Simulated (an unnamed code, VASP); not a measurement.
SnAs in VASP and in the unnamed code

Contents of POSCAR:

```
SnAs
1.0
    0.0000000000      2.7659368750      2.7659368750
    2.7659368750      0.0000000000      2.7659368750
    2.7659368750      2.7659368750      0.0000000000
Sn As
1 1
Direct
    0.0000000000      0.0000000000      0.0000000000
    0.5000000000      0.5000000000      0.5000000000
```

INCAR.step1

```
SYSTEM = SnAs
PREC = Accurate ; ENCUT = 520
ISMEAR = 0 ; SIGMA = 0.1
LREAL = .False. ; LASPH = .True.
NELM = 100 ; NBANDS = 16
GGA = PE ; ALGO = Normal
EDIFF = 1E-4 ; LWAVE = .True.
LCHARG = .False.
```

Contents of INCAR.step2:

```
SYSTEM = SnAs
PREC = Accurate ; ENCUT = 520
EDIFF = 1E-6 ; ISMEAR = 0
SIGMA = 0.1 ; LREAL = .False.
LASPH = .True. ; NELM = 100
ALGO = Normal ; ISIF = 2
LWAVE = .False. ; LCHARG = .True.
METAGGA = R2SCAN ; LMIXTAU = .True.
LELF = .True. ; LVHAR = .True.
NBANDS = 16 ; ISTART = 1
```

Contents of KPOINTS:

```
regular mesh
0
Gamma
  12 12 12
  0 0 0
```

Input for the unnamed code:

```yaml
crystal:
  lattice:
    - [0.0, 2.765936875, 2.765936875]
    - [2.765936875, 0.0, 2.765936875]
    - [2.765936875, 2.765936875, 0.0]
  atoms:
    - { symbol: Sn, position: [0.0, 0.0, 0.0] }
    - { symbol: As, position: [0.5, 0.5, 0.5] }
basis:
  ecutwfc: 500
kpoints:
  mp_grid: { grid: [12, 12, 12] }
hamiltonian:
  xc: r2scan
scf:
  occupations: { method: gaussian, width: 0.1 }
output:
  forces: true
  stress: true
  eigenvalues: true
```

Alike in both runs: task single point; functional r2SCAN; k mesh 12 × 12 × 12; occupations gaussian, width 0.1 eV; no spin polarisation.

```csv
,VASP,unnamed code
version,VASP 6.6.1,unnamed code
potentials or method,"VASP PAW PBE potentials, release 64 (Sn_d, As)","scalar-relativistic, plane waves, PAW"
plane-wave cutoff (eV),520,500
valence electrons in the cell,19,29
```

```tsv
	VASP	unnamed code	unnamed code less VASP
gap on the k mesh at the Fermi level (eV)	none	none	-
pressure (GPa)	11.0	10.9	-0.12
```

A gap of «none» marks a metal or a gap that the smearing closes. The two sets of potentials don't hold the same shells in valence.

Caveats: the PAW data sets were made with another functional, which shifts forces and pressure a little (VASP).

Time and hardware:

- unnamed code: 2.9 s of wall time on 1 thread (processor not recorded), started by `dft run input.yaml --threads 1 --pin off --max-ram 1331MiB --backend cpu --events-out ev --progress --plain --runs-dir out`.

Each time is that of a single run on a shared host, so it is rough. A time includes anything else that the run computed. The unnamed code was a development build. These times show the scale of the cost.
